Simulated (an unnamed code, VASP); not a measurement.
**C (undercooled, nearly rigid carbon at 4800 K) in two plane-wave programs**

Wanted: the spread between two codes on one cell, functional and k mesh. Of the first pair: The structure shown is the start of the unnamed-code relaxation below; VASP solves that cell, so the two are compared at the walk's first step.

Method: plane waves, with VASP 6.6.1 beside it; PBE, in the unnamed code.

### 1. The starting structure

The cell holds 160 atoms: 160 C. Its edges and angles: a = 11.323 Å, b = 11.744 Å, c = 11.616 Å, α = 91.2°, β = 90.6°, γ = 91.3°. As first built, before any earlier steps moved the atoms or strained the cell (in the runner's words): 160 atoms (160 C) placed at random at 1.8 g/cm^3, melted at 5500 K for 10 ps at fixed volume with the LCBOP (Los and Fasolino, Phys. Rev. B 68, 024107 (2003)). Snapshot at the end of a hold of 5 ps at 4800 K and fixed volume.

### 2. The unnamed code: relaxation, PBE

The unnamed code runs on its default PAW (the set named soft_2) files.

The two programs are compared at the cell with which this relaxation starts, whose forces are those of its first step.

File input.yaml:

```yaml
crystal:
  lattice:
    - [11.32188, -0.12994, -0.05873]
    - [-0.12864, 11.74273, -0.12352]
    - [-0.05814, -0.12352, 11.61486]
  atoms:
    - { symbol: C, position: [0.6393, 0.89676, 0.49391] }
    - { symbol: C, position: [0.8692, 0.64583, 0.77905] }
    - { symbol: C, position: [0.39542, 0.31043, 0.05777] }
    - { symbol: C, position: [0.18866, 0.27131, 0.3392] }
    - { symbol: C, position: [0.9721, 0.75899, 0.19962] }
    - { symbol: C, position: [0.78276, 0.02394, 0.55768] }
    - { symbol: C, position: [0.90131, 0.13693, 0.27394] }
    - { symbol: C, position: [0.49136, 0.42977, 0.69078] }
    - { symbol: C, position: [0.79657, 0.16356, 0.84952] }
    - { symbol: C, position: [0.02348, 0.30734, 0.22886] }
    - { symbol: C, position: [0.83926, 0.76547, 0.8136] }
    - { symbol: C, position: [0.81878, 0.93125, 0.28457] }
    - { symbol: C, position: [0.02053, 0.2481, 0.86436] }
    - { symbol: C, position: [0.20517, 0.03051, 0.46835] }
    - { symbol: C, position: [0.16759, 0.55495, 0.19744] }
    - { symbol: C, position: [0.58423, 0.13806, 0.17175] }
    - { symbol: C, position: [0.24504, 0.56825, 0.9674] }
    - { symbol: C, position: [0.24538, 0.30106, 0.88968] }
    - { symbol: C, position: [0.31354, 0.11519, 0.05251] }
    - { symbol: C, position: [0.31724, 0.97314, 0.85291] }
    - { symbol: C, position: [0.14786, 0.59016, 0.50293] }
    - { symbol: C, position: [0.08027, 0.32731, 0.34176] }
    - { symbol: C, position: [0.92714, 0.57109, 0.50777] }
    - { symbol: C, position: [0.08878, 0.7884, 0.38336] }
    - { symbol: C, position: [0.84743, 0.83423, 0.05601] }
    - { symbol: C, position: [0.98944, 0.36597, 0.85396] }
    - { symbol: C, position: [0.25958, 0.29671, 0.44356] }
    - { symbol: C, position: [0.53045, 0.90375, 0.97067] }
    - { symbol: C, position: [0.8027, 0.23037, 0.64838] }
    - { symbol: C, position: [0.42743, 0.93915, 0.04532] }
[... 124 atom lines left out ...]
    - { symbol: C, position: [0.50896, 0.4688, 0.99962] }
    - { symbol: C, position: [0.28893, 0.86638, 0.34375] }
    - { symbol: C, position: [0.15056, 0.23044, 0.85169] }
    - { symbol: C, position: [0.73653, 0.78237, 0.88427] }
    - { symbol: C, position: [0.48139, 0.73159, 0.69936] }
    - { symbol: C, position: [0.67669, 0.56834, 0.73715] }
kpoints:
  mp_grid: { grid: [1, 1, 1] }
hamiltonian:
  xc: pbe
scf:
  occupations: { method: fermi_dirac, width: 0.05 }
output:
  forces: true
  eigenvalues: true
  stress: true
relax:
  f_tol: 0.05
  max_steps: 70
```

Run with:

```console
$ dft run input.yaml --threads 4 --pin off --max-ram 8192MiB --backend cpu --events-out ev --progress --plain --runs-dir out
```

Numbers of over 12 decimals in the logs are rounded to 6 here.

Log:

```text
Warning: output.stress: scf.convergence.dr2_threshold = 1e-7 eV (the SCF's general default) is looser than the 1.08e-8 eV advised for a printed stress (1e-10 eV for each atom of the cell: 160, of which 108 are counted). What an SCF threshold leaves in a stress goes as its square root, and in the free energy as the threshold itself, and one threshold admits the most on a small cell: [figures from the program's tests c [...]
Engine: dft, x86_64-unknown-linux-gnu
Pseudopotentials: kind: paw
Pseudopotential: C, paw, valence charge 4, recommended cutoff 420 eV (normal), C.paw
Functional definition: PBE
  parameter kappa = 0.804
  parameter beta = 0.066725
  exchange = pbe_x(kappa = kappa, mu = beta*pi^2/3)
  correlation = pbe_c(beta = beta)
Crystal: 160 atoms, lattice volume = 1543.784 Å³
Basis set: ecut = 420 eV, 30169 PW (Γ), exchange–correlation on 160×160×160 points (8 copies of the dense FFT grid, shifted against one another)
Bands: 480, of which v1, the nominal top of the filled ones, is band 320 counted from 1 (319 counted from 0)
Symmetry: 1 space group operations
Space group: P1 (ITA 1), of the structure as read, at distance tolerance 1.2e-4 Å
k-points: 1
Non-local potential: C, projectors of the file, l = 0: 2, l = 1: 2, l = 2: 1
PAW form: soft (Blöchl's): semilocal exchange-correlation on the pseudo side does not see the compensation charge
PAW one-centre angular grid: C, 110 points (default); XC on 64 Gauss nodes
Initial density: superposition of atomic densities (neutral atoms: chi_scale 0, normalization atom), corrected by the library's trained network
Initial wavefunctions: pseudopotential atomic-orbital guess
Functional: x = pbe(κ = 0.804, μ = 0.219515), c = pbe(β = 0.066725)
SCF iter   1: F=—  HF=-40015.908883 eV  |F-HF|=—  |Δ(HF+E_count)|=         —  Δρ=1.53e-2  dr2=7.49e0  ethr=1.77e-3  ⟨swp⟩=6.0  Hψ=2126  notcnv=0  defer=105
preconditioner: auto → LDOS  [insulator: Δε(μ)=0.256 eV  Ē_g=14.230 eV  σ=0.050 eV  W_gap=0.86  n_scr=346 (ndim 8)  ℏωp=23.9 eV  f_vac=0.119  D(μ)=5.79/eV (n_scr^D=18)  ε∞_Penn≈3.8  β→1.0]
SCF iter   2: F=—  HF=-40016.978010 eV  |F-HF|=—  |Δ(HF+E_count)|=    1.07e0  Δρ=1.97e-2  dr2=2.15e1  ethr=1.17e-3  ⟨swp⟩=2.0  Hψ=780  notcnv=0  defer=136  recentre
SCF iter   3: F=—  HF=-40014.946181 eV  |F-HF|=—  |Δ(HF+E_count)|=    2.03e0  Δρ=6.42e-3  dr2=1.48e0  ethr=1.17e-3  ⟨swp⟩=4.0  Hψ=589  notcnv=0  defer=136
SCF iter   4: F=—  HF=-40014.803383 eV  |F-HF|=—  |Δ(HF+E_count)|=   1.43e-1  Δρ=1.59e-3  dr2=8.62e-2  ethr=2.31e-4  ⟨swp⟩=1.0  Hψ=552  notcnv=0  defer=136
SCF iter   5: F=—  HF=-40014.790465 eV  |F-HF|=—  |Δ(HF+E_count)|=   1.29e-2  Δρ=6.13e-4  dr2=9.59e-3  ethr=1.35e-5  ⟨swp⟩=2.0  Hψ=546  notcnv=0  defer=136
SCF iter   6: F=—  HF=-40014.789650 eV  |F-HF|=—  |Δ(HF+E_count)|=   8.14e-4  Δρ=3.90e-4  dr2=4.13e-3  ethr=1.50e-6  ⟨swp⟩=2.0  Hψ=599  notcnv=0  defer=136
SCF iter   7: F=—  HF=-40014.789391 eV  |F-HF|=—  |Δ(HF+E_count)|=   2.59e-4  Δρ=1.81e-4  dr2=7.51e-4  ethr=6.46e-7  ⟨swp⟩=2.0  Hψ=442  notcnv=0  defer=136
SCF iter   8: F=—  HF=-40014.789349 eV  |F-HF|=—  |Δ(HF+E_count)|=   4.18e-5  Δρ=9.09e-5  dr2=1.76e-4  ethr=1.17e-7  ⟨swp⟩=2.0  Hψ=595  notcnv=0  defer=136
SCF iter   9: F=-40014.789300 eV  HF=-40014.789346 eV  |F-HF|=4.58e-5  |Δ(HF+E_count)|=   3.29e-6  Δρ=5.04e-5  dr2=6.05e-5  ethr=9.77e-9  ⟨swp⟩=18.0  Hψ=3201  notcnv=0
SCF 1 converged in 9 iterations: F = -40014.789300 eV  dr2 = 6.05e-5
  greatest PAW one-centre occupation: 0.713 electrons in one spin orbital (limit 2), on the C atom at site 31 (counted from 0), in its partial waves of l = 0
relax step   1: F+E_penalty+E_count = -40014.78929996 eV  Δ(F+E_penalty+E_count) = +0.000e0 eV  max|allowed force component| = 5.480e-1 eV/Å  Δτ_max = 0.0000 Å  (9 SCF iters, dr2 threshold 6.25e-5 eV, accepted)
Initial density: handed on by an earlier stage of this run
Initial wavefunctions: those handed on with the density
iter 1 solved again at ethr=2.19e-5 eV; its pass at ethr=3.10e-3 eV (dr2=1.40e-1 eV) is discarded
[...]
- { symbol: C, position: [0.458299, 0.595480, 0.230881] }
    - { symbol: C, position: [0.195577, 0.125241, 0.542378] }
    - { symbol: C, position: [0.377924, 0.739083, 0.090563] }
    - { symbol: C, position: [0.485757, 0.394772, 0.094358] }
    - { symbol: C, position: [0.719316, 0.864404, 0.232989] }
    - { symbol: C, position: [0.035023, 0.634488, 0.503976] }
    - { symbol: C, position: [0.030428, 0.836221, 0.590746] }
    - { symbol: C, position: [0.097644, 0.352258, 0.140624] }
    - { symbol: C, position: [0.145696, 0.466197, 0.126466] }
    - { symbol: C, position: [0.750997, 0.741854, 0.214663] }
    - { symbol: C, position: [0.812294, 0.755558, 0.556420] }
    - { symbol: C, position: [0.543525, 0.410256, 0.210926] }
    - { symbol: C, position: [0.184524, 0.805343, 0.312518] }
    - { symbol: C, position: [0.858239, 0.759789, 0.144891] }
    - { symbol: C, position: [0.054027, 0.416468, 0.427936] }
    - { symbol: C, position: [0.048799, 0.035716, 0.647066] }
    - { symbol: C, position: [0.392782, 0.876112, 0.276272] }
    - { symbol: C, position: [0.261334, 0.405749, 0.484991] }
    - { symbol: C, position: [0.066907, 0.749373, 0.134517] }
    - { symbol: C, position: [0.638289, 0.887111, 0.040545] }
    - { symbol: C, position: [0.268633, 0.820309, 0.104949] }
    - { symbol: C, position: [0.640577, 0.597136, 0.855079] }
    - { symbol: C, position: [0.221553, 0.898283, 0.016904] }
    - { symbol: C, position: [0.514472, 0.769317, 0.913461] }
[...]
- { symbol: C, position: [0.562946, 0.522199, 0.915752] }
    - { symbol: C, position: [0.317900, 0.990262, 0.988694] }
    - { symbol: C, position: [0.509851, 0.468088, 1.000133] }
    - { symbol: C, position: [0.289429, 0.866357, 0.343330] }
    - { symbol: C, position: [0.150572, 0.229947, 0.852111] }
    - { symbol: C, position: [0.738352, 0.782353, 0.884087] }
    - { symbol: C, position: [0.484207, 0.731174, 0.699646] }
    - { symbol: C, position: [0.677080, 0.568673, 0.736767] }
```

The job ended after 50 s (4 threads of Intel Xeon 6975P-C (Granite Rapids), shared host; peak memory 2.3 GiB).

The column dr2 measures how far the density is from self-consistency, as an energy; F and HF (Harris–Foulkes) agree once it is small.

### 3. VASP: single point, PBE, start cell, pair 1

The same cell, functional, mesh and smearing now go to VASP, with its own data sets.

Lines of VASP's logs that name or quote its potential files are left out.

File INCAR:

```
SYSTEM = C
PREC = Accurate
ENCUT = 520
EDIFF = 1E-06
NELM = 120
ISMEAR = -1
SIGMA = 0.05
LREAL = Auto
ALGO = Normal
GGA = PE
NBANDS = 432
LORBIT = 11
LWAVE = .FALSE.
LCHARG = .FALSE.
ISIF = 2
LASPH = .TRUE.
GGA_COMPAT = .FALSE.
EFERMI = MIDGAP
```

File POSCAR:

```
C
1.0
   11.3218800000     -0.1299400000     -0.0587300000
   -0.1286400000     11.7427300000     -0.1235200000
   -0.0581400000     -0.1235200000     11.6148600000
C
160
Direct
    0.6392997341      0.8967572756      0.4939115523
    0.8691995470      0.6458269637      0.7790468965
    0.3954195394      0.3104317583      0.0577680248
    0.1886632335      0.2713094164      0.3392027395
    0.9721037345      0.7589863723      0.1996185618
    0.7827589276      0.0239378603      0.5576759631
    0.9013115882      0.1369318047      0.2739376838
    0.4913625398      0.4297700034      0.6907825762
    0.7965666105      0.1635598271      0.8495225312
    0.0234803812      0.3073407508      0.2288569757
    0.8392575413      0.7654735227      0.8135992070
    0.8187810722      0.9312521218      0.2845678101
    0.0205327401      0.2480968305      0.8643626189
    0.2051739739      0.0305134232      0.4683499315
    0.1675930225      0.5549530920      0.1974359178
    0.5842268204      0.1380623697      0.1717511107
    0.2450427356      0.5682523351      0.9673971006
    0.2453792503      0.3010609749      0.8896790986
    0.3135407738      0.1151885476      0.0525139639
    0.3172416970      0.9731360478      0.8529102692
    0.1478605257      0.5901638815      0.5029316661
    0.0802672063      0.3273126981      0.3417642363
    0.9271417155      0.5710931533      0.5077712912
    0.0887757748      0.7884017099      0.3833621051
    0.8474274184      0.8342295789      0.0560069988
    0.9894405470      0.3659667657      0.8539589851
    0.2595821328      0.2967128358      0.4435606824
    0.5304501940      0.9037526824      0.9706690284
    0.8026963341      0.2303714536      0.6483761180
    0.4274331437      0.9391460770      0.0453218095
[... 124 atom lines left out ...]
    0.5089635524      0.4688013153      0.9996158170
    0.2889305517      0.8663831481      0.3437479692
    0.1505634196      0.2304375090      0.8516939705
    0.7365256753      0.7823674231      0.8842718877
    0.4813928498      0.7315876980      0.6993573676
    0.6766870530      0.5683416044      0.7371542477
```

File KPOINTS:

```
Automatic mesh
0
Gamma
1 1 1
0 0 0
```

The projector-augmented-wave data sets are C (PBE family, release 64).

Run with:

```console
$ export OMP_NUM_THREADS=3
$ mpirun -np 1 vasp_gam
```

Log:

```text
[banner, memory and clock lines left out]
running    1 mpi-ranks, on    1 nodes
[...]
Offloading initialized ...    1 GPUs detected
[...]
LDA part: xc-table for (Slater+PW92), standard interpolation
 POSCAR, INCAR and KPOINTS ok, starting setup
[...]
entering main loop
       N       E                     dE             d eps       ncg     rms          rms(c)
DAV:   1     0.464139233808E+04    0.46414E+04   -0.36763E+05   864   0.146E+03
DAV:   2    -0.968304918947E+03   -0.56097E+04   -0.52794E+04  1104   0.339E+02
DAV:   3    -0.141423692825E+04   -0.44593E+03   -0.43386E+03  1016   0.958E+01
DAV:   4    -0.142867144269E+04   -0.14435E+02   -0.14311E+02  1080   0.181E+01
[...]
DAV:  19    -0.134026182738E+04    0.34980E-05   -0.33556E-05   920   0.949E-03    0.882E-03
DAV:  20    -0.134026182526E+04    0.21159E-05   -0.70903E-06   968   0.471E-03    0.435E-03
DAV:  21    -0.134026182432E+04    0.94384E-06   -0.16534E-06   640   0.244E-03
   1 F= -.13402618E+04 E0= -.13401898E+04  d E =-.144120E+00
```

OUTCAR, selected parts (step 3):

```text
  FREE ENERGIE OF THE ION-ELECTRON SYSTEM (eV)
  ---------------------------------------------------
  free  energy   TOTEN  =     -1340.2618243211 eV

  energy  without entropy=    -1340.1177045158  energy(sigma->0) =    -1340.18976442
```

The run ends at a pressure of 2.76 GPa, with forces up to 0.59 eV/Å.

### 4. Comparison

Known differences besides the potentials themselves: the cutoff is 420 eV in the unnamed code and 520 eV in VASP (PREC = Accurate, projectors in real space). Total energies have different zeros and are not compared.

Forces on 7 of the 160 atoms, those with the largest forces and the largest differences (eV/Å; atoms numbered as in POSCAR):

| atom | unnamed code x, y, z | VASP x, y, z |
| --- | --- | --- |
| C21 | 0.372, -0.100, -0.046 | 0.410, -0.135, -0.060 |
| C32 | -0.367, -0.127, -0.260 | -0.409, -0.128, -0.278 |
| C39 | 0.428, 0.041, 0.202 | 0.509, 0.014, 0.210 |
| C47 | -0.548, 0.038, -0.076 | -0.564, 0.035, -0.079 |
| C127 | 0.502, -0.098, -0.062 | 0.537, -0.108, -0.079 |
| C144 | -0.492, 0.091, -0.101 | -0.561, 0.075, -0.148 |
| C153 | 0.336, 0.022, 0.031 | 0.416, 0.058, 0.006 |

The forces differ by 18 meV/Å r.m.s., which is 14.5 % of the r.m.s. force of 0.128 eV/Å (both taken over all components).

### 5. The unnamed code: relaxation, PBE

This run makes the geometry at which the two programs are then compared.

The structure compared here is the end of the unnamed-code relaxation.

This is the run of step 2 again, met here at its other cell.

### 6. VASP: single point, PBE, relaxed atoms in a fixed cell, pair 2

The same cell, functional, mesh and smearing now go to VASP, with its own data sets.

Changes to INCAR since step 3:

```diff
@@ -2,3 +2,3 @@
 PREC = Accurate
-ENCUT = 520
+ENCUT = 600
 EDIFF = 1E-06
```

File POSCAR:

```
C
1.0
   11.3218800000     -0.1299400000     -0.0587300000
   -0.1286400000     11.7427300000     -0.1235200000
   -0.0581400000     -0.1235200000     11.6148600000
C
160
Direct
    0.6388100000      0.8967600000      0.4941400000
    0.8704100000      0.6460000000      0.7780000000
    0.3943700000      0.3102400000      0.0585100000
    0.1883600000      0.2709300000      0.3383200000
    0.9709500000      0.7585900000      0.2007700000
    0.7823900000      0.0243700000      0.5580900000
    0.8990800000      0.1374700000      0.2749600000
    0.4908800000      0.4304900000      0.6904200000
    0.7957800000      0.1635100000      0.8498400000
    0.0209400000      0.3084300000      0.2297600000
    0.8413700000      0.7655000000      0.8132600000
    0.8171300000      0.9311500000      0.2854400000
    0.0200300000      0.2479300000      0.8654800000
    0.2049900000      0.0305400000      0.4679000000
    0.1661800000      0.5552100000      0.1981500000
    0.5844700000      0.1382900000      0.1711800000
    0.2450800000      0.5680100000      0.9683200000
    0.2455900000      0.3009000000      0.8900700000
    0.3107400000      0.1151900000      0.0517500000
    0.3177300000      0.9729200000      0.8533100000
    0.1504600000      0.5905300000      0.5018200000
    0.0796500000      0.3276700000      0.3419300000
    0.9278700000      0.5712700000      0.5078500000
    0.0886100000      0.7878400000      0.3836800000
    0.8482200000      0.8343100000      0.0565700000
    0.9886800000      0.3655900000      0.8548900000
    0.2611800000      0.2964600000      0.4419400000
    0.5303600000      0.9036100000      0.9696100000
    0.8026500000      0.2311100000      0.6493400000
    0.4278400000      0.9395500000      0.0450300000
[... 124 atom lines left out ...]
    0.5098500000      0.4680900000      0.0001300000
    0.2894300000      0.8663600000      0.3433300000
    0.1505700000      0.2299500000      0.8521100000
    0.7383500000      0.7823500000      0.8840900000
    0.4842100000      0.7311700000      0.6996500000
    0.6770800000      0.5686700000      0.7367700000
```

KPOINTS is that of step 3.

Log:

```text
[... set-up lines as in an earlier step ...]
 entering main loop
       N       E                     dE             d eps       ncg     rms          rms(c)
DAV:   1     0.496046691103E+04    0.49605E+04   -0.39922E+05   872   0.164E+03
DAV:   2    -0.929678094836E+03   -0.58901E+04   -0.55465E+04  1112   0.353E+02
DAV:   3    -0.141227744471E+04   -0.48260E+03   -0.46845E+03  1040   0.100E+02
DAV:   4    -0.142755641779E+04   -0.15279E+02   -0.15169E+02  1064   0.189E+01
[...]
DAV:  19    -0.134067933437E+04    0.35656E-05   -0.37754E-05   920   0.991E-03    0.828E-03
DAV:  20    -0.134067933278E+04    0.15883E-05   -0.84016E-06   960   0.471E-03    0.401E-03
DAV:  21    -0.134067933227E+04    0.51075E-06   -0.15032E-06   640   0.231E-03
   1 F= -.13406793E+04 E0= -.13406060E+04  d E =-.146631E+00
```

OUTCAR, selected parts (step 6):

```text
  FREE ENERGIE OF THE ION-ELECTRON SYSTEM (eV)
  ---------------------------------------------------
  free  energy   TOTEN  =     -1340.6793322727 eV

  energy  without entropy=    -1340.5327008598  energy(sigma->0) =    -1340.60601657
```

The run ends at a pressure of 1.50 GPa, with forces up to 0.089 eV/Å.

### 7. Differences

What differs besides the data sets and the points named for the pairs above, as far as they apply: the cutoff is 420 eV in the unnamed code and 600 eV in VASP (PREC = Accurate, projectors in real space). Total energies have different zeros and are not compared.

The two programs side by side:

| quantity | unnamed code | VASP | difference |
| --- | --- | --- | --- |
| pressure (GPa) | 1.52 | 1.50 | +0.02 |
| gap on the k mesh (eV) | 0.106 | 0.106 | 0.000 |

The largest component of a force difference here is 70 meV/Å. A gap on the mesh is an upper bound, since the band edges may lie between its points.

### 8. What came out

```yaml
r_m_s_force_difference_single_point_pbe_start_cell_pair_1: 18 meV/Å
r_m_s_force_difference_single_point_pbe_relaxed_atoms_in_a_fixed_cell_pair_2: 17 meV/Å
```

**Reading.** The r.m.s. force difference is 18 meV/Å (single point, PBE, start cell, pair 1), beyond the 12 meV/Å picked in this series as the mark of a large difference. What causes the difference of the single point, PBE, start cell, pair 1 pair stays open here. What causes the difference of the single point, PBE, relaxed atoms in a fixed cell, pair 2 pair stays open here. Such differences can come from data sets, numerical settings and the points named under the comparisons, not from the functional's error against experiment.

[Lines on the potential files, build, host, timing and source positions are cut from VASP's logs without a mark.]

[Logs are printed without paths, hosts, clocks, repeated set-up lines and the standing remarks that a program may print on its own settings, such as how far it seeks lower states.]

[Hosts, paths, dates, database ids (printed as entryN), source tags and the programs' standing remarks are cut or masked in the printed files.]

[VASP runs that did not converge can be left out without a line of their own.]
